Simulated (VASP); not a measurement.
# GdSi2Rh2 with LDA + U: from relaxation to properties, part 9 of 9

What structure and properties does LDA + U give GdSi2Rh2, and how near are they to the measured ones? The start is a computed cell from the Materials Project.

VASP 6.6.1; LDA, DFT+U (Gd f 7 eV, Rh d 4 eV), spin-polarised from a ferromagnetic start; plane waves and PAW (Gd, Si, Rh_pv).

Still holding for the runs below: The cell holds one magnetic atom, so no antiferromagnetic order fits into it. Experiment finds antiferromagnetic order in this phase (below 107 K, arxiv:1612.00781), so this ferromagnetic run describes another state. Spin-orbit coupling is off here; with elements this heavy it splits and shifts levels by tenths of an eV or more.

So far, moment of the cell, from the last line of the log (μB): step 3 (relaxing cell and atoms (LDA + U)) 7.24; step 7 (density of states (LDA + U)) 7.22; step 9 (field gradients at the nuclei (LDA + U)) 7.24. The relaxed cell has a = 3.984, c = 9.850 Å (conventional setting).

## 10. Independent-particle dielectric function (LDA + U)

LOPTICS sums transitions from filled to empty bands. The mesh is finer than in the run before. NBANDS is raised for it.

Contents of INCAR:

```
SYSTEM = GdSi2Rh2
PREC = Accurate
ENCUT = 450
EDIFF = 1E-06
NELM = 150
ISMEAR = 1
SIGMA = 0.2
LREAL = .FALSE.
ALGO = Normal
GGA = CA
NBANDS = 68
ISPIN = 2
MAGMOM = 6.936 -0.004 -0.004 0.01 0.01
LDAU = .TRUE.
LDAUTYPE = 2
LDAUL = 3 -1 2
LDAUU = 7 0 4
LDAUJ = 0 0 0
LDAUPRINT = 1
LASPH = .TRUE.
LMAXMIX = 6
AMIX = 0.2
BMIX = 1E-04
AMIX_MAG = 0.8
BMIX_MAG = 1E-04
LORBIT = 11
LWAVE = .FALSE.
LCHARG = .FALSE.
KPAR = 4
LOPTICS = .TRUE.
NEDOS = 1500
CSHIFT = 0.1
```

Contents of POSCAR:

```
GdSi2Rh2
1.0
   -1.9920775100      1.9920775100      4.9248211140
    1.9920775100     -1.9920775100      4.9248211140
    1.9920775100      1.9920775100     -4.9248211140
Gd Si Rh
1 2 2
Direct
    0.0000000000      0.0000000000      0.0000000000
    0.6239707304      0.6239707304      0.0000000000
    0.3760292696      0.3760292696      0.0000000000
    0.7500000000      0.2500000000      0.5000000000
    0.2500000000      0.7500000000      0.5000000000
```

Contents of KPOINTS:

```
Automatic mesh
0
Gamma
10 10 10
0 0 0
```

The projector-augmented-wave data sets are Gd, Si and Rh_pv (PBE family, release 64).

Started as:

```
> mpirun -np 4 vasp_std
```

Log:

```text
[... set-up lines as in an earlier step ...]
 entering main loop
       N       E                     dE             d eps       ncg     rms          rms(c)
DAV:   1     0.514410582158E+03    0.51441E+03   -0.20494E+04 44480   0.326E+03
DAV:   2     0.123933187849E+02   -0.50202E+03   -0.45353E+03 45044   0.565E+02
DAV:   3    -0.305490630576E+02   -0.42942E+02   -0.40918E+02 42448   0.112E+02
DAV:   4    -0.340100867973E+02   -0.34610E+01   -0.34200E+01 49652   0.185E+01
DAV:   5    -0.343086557043E+02   -0.29857E+00   -0.29804E+00 44120   0.563E+00    0.483E+01
DAV:   6    -0.386261229326E+02   -0.43175E+01   -0.27729E+00 39624   0.631E+01    0.366E+01
DAV:   7    -0.388656989431E+02   -0.23958E+00   -0.95897E-01 45884   0.190E+01    0.368E+01
DAV:   8    -0.388711826103E+02   -0.54837E-02   -0.16154E-01 36812   0.120E+00    0.342E+01
DAV:   9    -0.388522513803E+02    0.18931E-01   -0.28129E-02 44872   0.247E+00    0.201E+01
DAV:  10    -0.388610253383E+02   -0.87740E-02   -0.26336E-02 41788   0.149E+00    0.546E+00
DAV:  11    -0.388652002715E+02   -0.41749E-02   -0.50847E-03 45928   0.417E-01    0.969E-01
DAV:  12    -0.388654028886E+02   -0.20262E-03   -0.12008E-03 41764   0.146E-01    0.664E-01
DAV:  13    -0.388657875547E+02   -0.38467E-03   -0.40121E-04 43484   0.118E-01    0.297E-01
DAV:  14    -0.388659537995E+02   -0.16624E-03   -0.11414E-04 45160   0.109E-01    0.213E-01
DAV:  15    -0.388659826227E+02   -0.28823E-04   -0.21812E-05 47804   0.303E-02    0.689E-02
DAV:  16    -0.388659917789E+02   -0.91562E-05   -0.10994E-05 46788   0.329E-02    0.428E-02
DAV:  17    -0.388659953156E+02   -0.35367E-05   -0.34097E-06 34976   0.652E-03    0.227E-02
DAV:  18    -0.388659964413E+02   -0.11257E-05   -0.34350E-07 17872   0.644E-03    0.170E-02
DAV:  19    -0.388659971454E+02   -0.70411E-06   -0.68486E-07 20924   0.530E-03
   1 F= -.38865997E+02 E0= -.38865877E+02  d E =-.359472E-03  mag=     7.2162
 optical routines
 imaginary and real dielectric function
 recalculating local potential from charge density
 direction            1
 direction            2
 direction            3
```

Wall time 7.6 min (4 MPI ranks of Intel Xeon Platinum 8259CL at 2.50GHz (Skylake/Cascade Lake), shared host); peak memory 6.2 GiB; 30 min of CPU time.

Parts of OUTCAR (step 10):

```text
   k-points           NKPTS =    102   k-points in BZ     NKDIM =    102   number of bands    NBANDS=     68

   NELECT =      56.0000    total number of electrons

atom =   1  type =  1  l = 3

 onsite density matrix

spin component  1

  0.9902 -0.0000  0.0002 -0.0000  0.0000 -0.0000 -0.0000
 -0.0000  0.9905 -0.0000 -0.0000 -0.0000 -0.0000  0.0000
  0.0002 -0.0000  0.9908 -0.0000 -0.0000 -0.0000 -0.0000
 -0.0000 -0.0000 -0.0000  0.9911 -0.0000 -0.0000 -0.0000
  0.0000 -0.0000 -0.0000 -0.0000  0.9908  0.0000 -0.0002
 -0.0000 -0.0000 -0.0000 -0.0000  0.0000  0.9910 -0.0000
 -0.0000  0.0000 -0.0000 -0.0000 -0.0002 -0.0000  0.9902

spin component  2

  0.0028 -0.0000 -0.0007  0.0000 -0.0000  0.0000  0.0000
 -0.0000  0.0030  0.0000  0.0000  0.0000 -0.0000 -0.0000
 -0.0007  0.0000  0.0039 -0.0000 -0.0000  0.0000  0.0000
  0.0000  0.0000 -0.0000  0.0031  0.0000  0.0000  0.0000
 -0.0000  0.0000 -0.0000  0.0000  0.0039 -0.0000  0.0007
  0.0000 -0.0000  0.0000  0.0000 -0.0000  0.0045  0.0000
  0.0000 -0.0000  0.0000  0.0000  0.0007  0.0000  0.0028

 occupancies and eigenvectors

  o =  0.0025  v =  0.0000  0.0000  0.0000  0.0000  0.0000  0.0000  0.0000  0.9073 -0.0000  0.4205 -0.0000  0.0002 -0.0000 -0.0004      0.0000  0.0000  0.0000  0.0000  0.0000  0.0000  0.0000  0.0000  0.0000  0.0000  0.0000  0.0000  0.0000  0.0000
  o =  0.0025  v =  0.0000  0.0000  0.0000  0.0000  0.0000  0.0000  0.0000  0.0004 -0.0000  0.0002 -0.0000 -0.4205  0.0000  0.9073      0.0000  0.0000  0.0000  0.0000  0.0000  0.0000  0.0000  0.0000  0.0000  0.0000  0.0000  0.0000  0.0000  0.0000
  o =  0.0030  v =  0.0000  0.0000  0.0000  0.0000  0.0000  0.0000  0.0000  0.0000  1.0000 -0.0000 -0.0000 -0.0000 -0.0000  0.0000      0.0000  0.0000  0.0000  0.0000  0.0000  0.0000  0.0000  0.0000  0.0000  0.0000  0.0000  0.0000  0.0000  0.0000
  o =  0.0031  v =  0.0000  0.0000  0.0000  0.0000  0.0000  0.0000  0.0000  0.0000  0.0000  0.0000  1.0000  0.0000 -0.0000  0.0000      0.0000  0.0000  0.0000  0.0000  0.0000  0.0000  0.0000  0.0000  0.0000  0.0000  0.0000  0.0000  0.0000  0.0000
  o =  0.0042  v =  0.0000  0.0000  0.0000  0.0000  0.0000  0.0000  0.0000  0.4205 -0.0000 -0.9073  0.0000  0.0003  0.0000  0.0001      0.0000  0.0000  0.0000  0.0000  0.0000  0.0000  0.0000  0.0000  0.0000  0.0000  0.0000  0.0000  0.0000  0.0000
  o =  0.0042  v =  0.0000  0.0000  0.0000  0.0000  0.0000  0.0000  0.0000 -0.0001  0.0000  0.0003 -0.0000  0.9073  0.0000  0.4205      0.0000  0.0000  0.0000  0.0000  0.0000  0.0000  0.0000  0.0000  0.0000  0.0000  0.0000  0.0000  0.0000  0.0000
  o =  0.0045  v =  0.0000  0.0000  0.0000  0.0000  0.0000  0.0000  0.0000 -0.0000  0.0000  0.0000  0.0000 -0.0000  1.0000 -0.0000      0.0000  0.0000  0.0000  0.0000  0.0000  0.0000  0.0000  0.0000  0.0000  0.0000  0.0000  0.0000  0.0000  0.0000
  o =  0.9901  v =  0.9491 -0.0000 -0.3149  0.0000  0.0005 -0.0000  0.0015  0.0000  0.0000  0.0000  0.0000  0.0000  0.0000  0.0000      0.0000  0.0000  0.0000  0.0000  0.0000  0.0000  0.0000  0.0000  0.0000  0.0000  0.0000  0.0000  0.0000  0.0000
  o =  0.9901  v =  0.0015 -0.0000 -0.0005  0.0000 -0.3149  0.0000 -0.9491  0.0000  0.0000  0.0000  0.0000  0.0000  0.0000  0.0000      0.0000  0.0000  0.0000  0.0000  0.0000  0.0000  0.0000  0.0000  0.0000  0.0000  0.0000  0.0000  0.0000  0.0000
  o =  0.9905  v =  0.0000  1.0000  0.0000 -0.0000  0.0000 -0.0000 -0.0000  0.0000  0.0000  0.0000  0.0000  0.0000  0.0000  0.0000      0.0000  0.0000  0.0000  0.0000  0.0000  0.0000  0.0000  0.0000  0.0000  0.0000  0.0000  0.0000  0.0000  0.0000
  o =  0.9909  v = -0.0000 -0.0000 -0.0001 -0.0000  0.9491  0.0000 -0.3149  0.0000  0.0000  0.0000  0.0000  0.0000  0.0000  0.0000      0.0000  0.0000  0.0000  0.0000  0.0000  0.0000  0.0000  0.0000  0.0000  0.0000  0.0000  0.0000  0.0000  0.0000
[...]
occupancies and eigenvectors

  o =  0.6348  v =  0.0000  0.0000  0.0000  0.0000  0.0000  1.0000  0.0000  0.0000  0.0000  0.0000      0.0000  0.0000  0.0000  0.0000  0.0000  0.0000  0.0000  0.0000  0.0000  0.0000
  o =  0.6414  v =  1.0000  0.0000  0.0000  0.0000  0.0000  0.0000  0.0000  0.0000  0.0000  0.0000      0.0000  0.0000  0.0000  0.0000  0.0000  0.0000  0.0000  0.0000  0.0000  0.0000
  o =  0.7318  v =  0.0000 -0.0000 -1.0000 -0.0000 -0.0000  0.0000  0.0000  0.0000  0.0000  0.0000      0.0000  0.0000  0.0000  0.0000  0.0000  0.0000  0.0000  0.0000  0.0000  0.0000
  o =  0.7375  v =  0.0000  0.0000  0.0000  0.0000  0.0000  0.0000 -0.0000 -1.0000 -0.0000 -0.0000      0.0000  0.0000  0.0000  0.0000  0.0000  0.0000  0.0000  0.0000  0.0000  0.0000
  o =  0.7880  v =  0.0000  0.0000  0.0000  0.0000  0.0000  0.0000 -0.5682 -0.0000  0.8229 -0.0000      0.0000  0.0000  0.0000  0.0000  0.0000  0.0000  0.0000  0.0000  0.0000  0.0000
  o =  0.7880  v =  0.0000  0.0000  0.0000  0.0000  0.0000  0.0000  0.8229 -0.0000  0.5682 -0.0000      0.0000  0.0000  0.0000  0.0000  0.0000  0.0000  0.0000  0.0000  0.0000  0.0000
  o =  0.7906  v =  0.0000 -1.0000  0.0000  0.0038  0.0000  0.0000  0.0000  0.0000  0.0000  0.0000      0.0000  0.0000  0.0000  0.0000  0.0000  0.0000  0.0000  0.0000  0.0000  0.0000
  o =  0.7906  v =  0.0000 -0.0038  0.0000 -1.0000 -0.0000  0.0000  0.0000  0.0000  0.0000  0.0000      0.0000  0.0000  0.0000  0.0000  0.0000  0.0000  0.0000  0.0000  0.0000  0.0000
  o =  0.8241  v =  0.0000 -0.0000  0.0000  0.0000 -1.0000  0.0000  0.0000  0.0000  0.0000  0.0000      0.0000  0.0000  0.0000  0.0000  0.0000  0.0000  0.0000  0.0000  0.0000  0.0000
  o =  0.8252  v =  0.0000  0.0000  0.0000  0.0000  0.0000  0.0000  0.0000 -0.0000  0.0000  1.0000      0.0000  0.0000  0.0000  0.0000  0.0000  0.0000  0.0000  0.0000  0.0000  0.0000

 E-fermi :   8.8726

 spin component 1
 k-point     1 :       0.0000    0.0000    0.0000
  band No.  band energies     occupation
    ...
     28       6.9003      1.00000
     29       6.9421      1.00000
     30       7.8812      1.00000
     31       7.8812      1.00000
     32       8.0458      1.00000
     33       8.9995      0.06512
     34      11.3066     -0.00000
     35      11.3066     -0.00000
     36      11.5019     -0.00000
     37      12.8902      0.00000
    ...

 k-point     2 :       0.1000    0.0000   -0.0000
  band No.  band energies     occupation
    ...
     28       6.8403      1.00000
     29       6.9885      1.00000
     30       7.6347      1.00000
     31       7.7884      1.00000
     32       8.0902      1.00000
     33       9.2105     -0.01901
     34      10.4626     -0.00000
     35      11.0406     -0.00000
     36      12.5383     -0.00000
     37      13.1210      0.00000
    ...

  Total       -0.0734052     -0.0734052      0.1036490      0.0000000     -0.0000000      0.0000000
  in kB       -1.5044379     -1.5044379      2.1242846      0.0000000     -0.0000000      0.0000000
  external PRESSURE =      -0.2948637 kB  Pullay stress =       0.0000000 kB

 POSITION                                       TOTAL-FORCE (eV/Angst)
 -----------------------------------------------------------------------------------
      0.00000      0.00000      0.00000         0.000000      0.000000      0.000000
      0.00000      0.00000      6.14589        -0.000000     -0.000000     -0.017394
      0.00000      0.00000      3.70375         0.000000      0.000000      0.017394
     -0.00000      1.99208      2.46241         0.000000      0.000000      0.000000
      1.99208     -0.00000      2.46241         0.000000      0.000000      0.000000
 -----------------------------------------------------------------------------------
    total drift:                                0.000000     -0.000000     -0.000000

  FREE ENERGIE OF THE ION-ELECTRON SYSTEM (eV)
  ---------------------------------------------------
  free  energy   TOTEN  =       -38.8659971454 eV

  energy  without entropy=      -38.8656376737  energy(sigma->0) =      -38.86587732

 plasma frequency squared (from intraband transitions) (eV^2)
  --------------------------------------------------------------------------------------
      15.957       0.000       0.000
       0.000      15.957       0.000
      -0.000       0.000      34.621

 magnetization (x)
# of ion       s       p       d       f       tot
--------------------------------------------------
    1       -0.002  -0.061   0.092   6.906   6.934
    2       -0.004  -0.001   0.000   0.000  -0.005
    3       -0.004  -0.001   0.000   0.000  -0.005
    4       -0.002   0.000   0.005   0.000   0.003
    5       -0.002   0.000   0.005   0.000   0.003
--------------------------------------------------
tot         -0.015  -0.062   0.102   6.906   6.930

[... 7 parts as in an earlier step ...]

[... 14 further parts left out ...]
```

These are independent-particle spectra without excitons or local fields, and fine structure depends on the mesh and on CSHIFT. The intraband (Drude) part is not in this spectrum.

This step gave:

| Quantity | Value |
| --- | --- |
| SCF cycles | 19 |
| bands | 68 |
| irreducible k-points | 102 |
| free energy (TOTEN) | -38.87 eV |
| energy at zero smearing | -38.87 eV |
| Fermi energy | 8.873 eV |
| pressure | -0.02949 GPa |
| moment of the cell, from the last line of the log | 7.216 μB |

The imaginary dielectric function has structure finer than the step of the table below, so its rows give means over 1 eV, whole bins alone (the curve runs from 0 to 25.0 eV). Peaks (eV: height): xx 0.5: 29.6; zz 0.7: 53.2.

Imaginary dielectric function against photon energy; means over each step:

```
photon energy (eV)     xx     zz
                 1   27.3   36.7
                 2   19.3   10.5
                 3   11.9   5.57
                 4   8.82   7.68
                 5   7.84   8.74
                 6   7.64   9.14
                 7   6.57   7.81
                 8   6.26   6.08
                 9   5.74   4.69
                10   4.42   3.82
                11   3.16   2.94
                12   2.28   2.26
                13   1.87   1.75
                14   1.63   1.20
                15   1.52   1.05
                16   1.24   1.06
                17   1.05  0.837
                18  0.897  0.907
                19  0.817  0.951
                20  0.821  0.854
                21  0.757  0.872
                22  0.710  0.817
                23  0.875   1.02
                24  0.966   1.06
```

The real dielectric function by photon energy:

```
photon energy (eV)       xx      zz
                 0     73.1    64.8
                 1     19.4   -1.93
                 2     3.63   0.491
                 3     4.00    5.08
                 4     1.98    6.07
                 5     2.34    5.00
                 6    0.839    1.04
                 7    0.290  -0.232
                 8   0.0245   -1.19
                 9    -1.39   -1.45
                10    -1.47   -1.50
                11    -1.79   -1.40
                12    -1.35   -1.16
                13   -0.960   -1.07
                14   -0.671  -0.736
                15   -0.529  -0.264
                16   -0.505  -0.113
                17   -0.247  0.0207
                18  -0.0689   0.309
                19   0.0497   0.300
                20    0.273   0.344
                21    0.218   0.432
                22    0.477   0.559
                23    0.561   0.584
                24    0.458   0.484
```

## 11. Results

```
relaxed volume                            : 15.63 Å³/atom
relaxed conventional cell a, b, c         : 3.984, 3.984, 9.850 Å
space group after relaxing, within 0.02 Å : I4/mmm (No. 139)
moment of the cell (10×10×10 mesh)        : 7.22 μB
largest site moment (10×10×10 mesh)       : 6.93 μB on Gd1
band gap                                  : none, a metal
DOS at the Fermi level                    : 1.77 states/eV/cell
highest zone-centre mode                  : 444 cm⁻¹
largest field gradient Vzz                : -73.75 V/Å² on Gd1
```

What this shows: With LDA + U, GdSi2Rh2 relaxes to 15.63 Å³/atom in space group I4/mmm, comes out as a metal and keeps moments of up to 6.93 μB (10×10×10 mesh). Band structure (LDA + U), spin up: Of the bands kept, 3 cross the Fermi level on this path. Band structure (LDA + U), spin down: Of the bands kept, 2 cross the Fermi level on this path. Vibrations at Γ (LDA + U): The highest mode in this list at Γ, 443.9 cm⁻¹, is mostly motion of Si (100 % of the kinetic energy). Spin-orbit coupling is left out, and with elements this heavy it would split and shift bands near the Fermi level. Only the typed magnetic starts were tried, so the magnetic ground state may differ and with it the other results. Only ferromagnetic starts were used, while the crystal orders antiferromagnetically, so what depends on the order belongs to another state. Modes at Γ alone can't show that the crystal is stable at other wave vectors. In such a metal, moments, volume and the states at the Fermi level hinge on the chosen U. No search among competing phases was made, and a listed structure need not be the one stable at ambient conditions. All values are for a static lattice at zero temperature.

Comparison with the measured values:

| quantity | measured | LDA, DFT+U |
| --- | --- | --- |
| lattice constant a (Å) | 4.042 | 3.984 (-1.4 %) |
| lattice constant c (Å) | 9.986 | 9.850 (-1.4 %) |

Measured values from arxiv:1612.00781 (2016).

Verdict: The lattice constant a is off by -1.4 %. The lattice constant c is off by -1.4 %. The runs are ferromagnetic and the sample is antiferromagnetic, so the match is not graded. Zero-point motion and thermal expansion are not in the computed lattice constants.

[Lines on the potential files, build, host, timing and source positions are cut from VASP's logs without a mark.]

[Logs are printed without paths, hosts, clocks, repeated set-up lines and the standing remarks that a program may print on its own settings, such as how far it seeks lower states.]

[Hosts, paths, dates, database ids (printed as entryN), source tags and the programs' standing remarks are cut or masked in the printed files.]

[A measured line is paired with the nearest computed mode of its activity, which favours agreement.]

[In band tables of VASP the shares of atoms and orbitals are scaled to a sum of 1 inside the atoms' spheres.]
